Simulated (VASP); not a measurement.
Set up this calculation in VASP 6.6.1, as the native input.

| Property | Result |
| --- | --- |
| Task | core levels |
| Functional | LAK |
| Potentials or basis | VASP PAW PBE potentials, release 64 (Zr_sv, Se, S) |
| Cutoff | 520 eV |
| k mesh | 8 × 8 × 5 |
| Occupations | tetrahedron |
| Spin | no spin polarisation |
| Further INCAR settings | ALGO = Normal; EDIFF = 1e-06 |

The structure of ZrSeS lies in POSCAR:

```
ZrSeS
1.0
    3.7500238339      0.0000000000      0.0000000000
   -1.8750119169      3.2476159049      0.0000000000
    0.0000000000      0.0000000000      6.2348208942
Zr Se S
1 1 1
Cartesian
    0.0020868883     -0.0685084575      0.0936844188
    1.8580055589      1.0910560489      4.7189301857
    0.0333845872      2.1536077731      1.4400877560
```

The cell comes from a database or a generator and needn't be the stable form of this composition.

The cell isn't the ideal one: atoms moved at random, drawn with an rms of 0.05 Å.

One way to write it, as run:

INCAR

```
  PREC = Accurate
  ENCUT = 520
  EDIFF = 1E-6
  ISMEAR = -5
  SIGMA = 0.05
  LREAL = False
  LASPH = True
  NELM = 100
  ALGO = Normal
  ISIF = 2
  LWAVE = False
  LCHARG = False
  METAGGA = LAK
  LMIXTAU = True
  ICORELEVEL = 1
```

KPOINTS

```
regular mesh
0
Gamma
  8 8 5
```

Potentials or basis: VASP PAW PBE potentials, release 64 (Zr_sv, Se, S).

Run with:

```console
$ cat potpaw_PBE.64/Zr_sv/POTCAR potpaw_PBE.64/Se/POTCAR potpaw_PBE.64/S/POTCAR > POTCAR
$ mpirun -np 1 vasp_std > vasp.out
```

Results of the run:

| Property | Result |
| --- | --- |
| Pressure | 3.5 GPa |
| Largest force | 0.616 eV/Å |
| Band gap on the k mesh | 1.20 eV, indirect (least direct gap 1.73 eV) |

Caveat: the PAW data sets were made with another functional, which shifts forces and pressure a little; an odd mesh through Γ misses points on the zone boundary, where band edges often lie.

Run time: 6.6 min on 1 thread of Intel(R) Xeon(R) 6975P-C (Granite Rapids) (shared host), peak memory 0.36 GiB.
